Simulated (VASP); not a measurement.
The system is LaAgSb2.

```
La Ag Sb
1.0
     4.40346    0.00000    0.00000
     0.00000    4.40346    0.00000
     0.00000    0.00000   11.06682
La Ag Sb
2 2 4
Direct
  0.00000 0.50000 0.26299
  0.50000 0.00000 0.73701
  0.00000 0.00000 0.00000
  0.50000 0.50000 0.00000
  0.00000 0.50000 0.83331
  0.50000 0.00000 0.16669
  0.00000 0.00000 0.50000
  0.50000 0.50000 0.50000
```

The cell is a database's computed one.

* Program: VASP 6.6.1
* Task: relaxation of cell and atoms
* Functional: PBEsol
* Potentials or basis: VASP PAW PBE potentials, release 64 (La, Ag, Sb)
* Cutoff: 600 eV
* k mesh: 8 × 8 × 4
* Occupations: methfessel-paxton, width 0.1 eV
* Spin: no spin polarisation

At the start: pressure -2.9 GPa; volume 26.82 Å³/atom.

Question: How do energy, volume and symmetry change on relaxing?

Answer: Over 9 steps the energy falls by 14.3 meV/atom and the volume is 25.54 Å³/atom (-4.8 %); space group P4/nmm (No. 129, to 0.05 Å).

Step by step:
| step | energy change (eV) | largest force (eV/Å) | pressure (GPa) | volume (Å³) |
| --- | --- | --- | --- | --- |
| 1 | 0.0000 | 0.1946 | -2.92 | 214.59 |
| 2 | -0.0536 | 0.2928 | 2.26 | 199.76 |
| 3 | -0.0900 | 0.1795 | 0.08 | 205.31 |
| 4 | -0.1006 | 0.1548 | 0.06 | 205.01 |
| 5 | -0.1126 | 0.0853 | 0.05 | 204.17 |
| 6 | -0.1140 | 0.0148 | -0.06 | 204.48 |
| 7 | -0.1140 | 0.0084 | -0.08 | 204.51 |
| 8 | -0.1139 | 0.0077 | 0.11 | 204.00 |
| 9 | -0.1141 | 0.0024 | 0.01 | 204.30 |

Final structure:
```xyz
8
Lattice="4.3714 0.0000 0.0000 0.0000 4.3714 0.0000 0.0000 0.0000 10.6914" Properties=species:S:1:pos:R:3 pbc="T T T"
La    0.0000    2.1857    2.7664
La    2.1857    0.0000    7.9250
Ag    0.0000    0.0000    0.0000
Ag    2.1857    2.1857    0.0000
Sb    0.0000    2.1857    8.8730
Sb    2.1857    0.0000    1.8184
Sb    0.0000    0.0000    5.3457
Sb    2.1857    2.1857    5.3457
```

Caveat: the PAW data sets were made with another functional, which shifts forces and pressure a little.

Run time: the PBEsol cell relaxation behind this (8 atoms in its input) took 17 min of wall time on 2 MPI ranks of AMD EPYC 9R14 (Zen 4). The command was `mpirun -np 2 vasp_std > vasp.out`. The host was shared with other jobs.
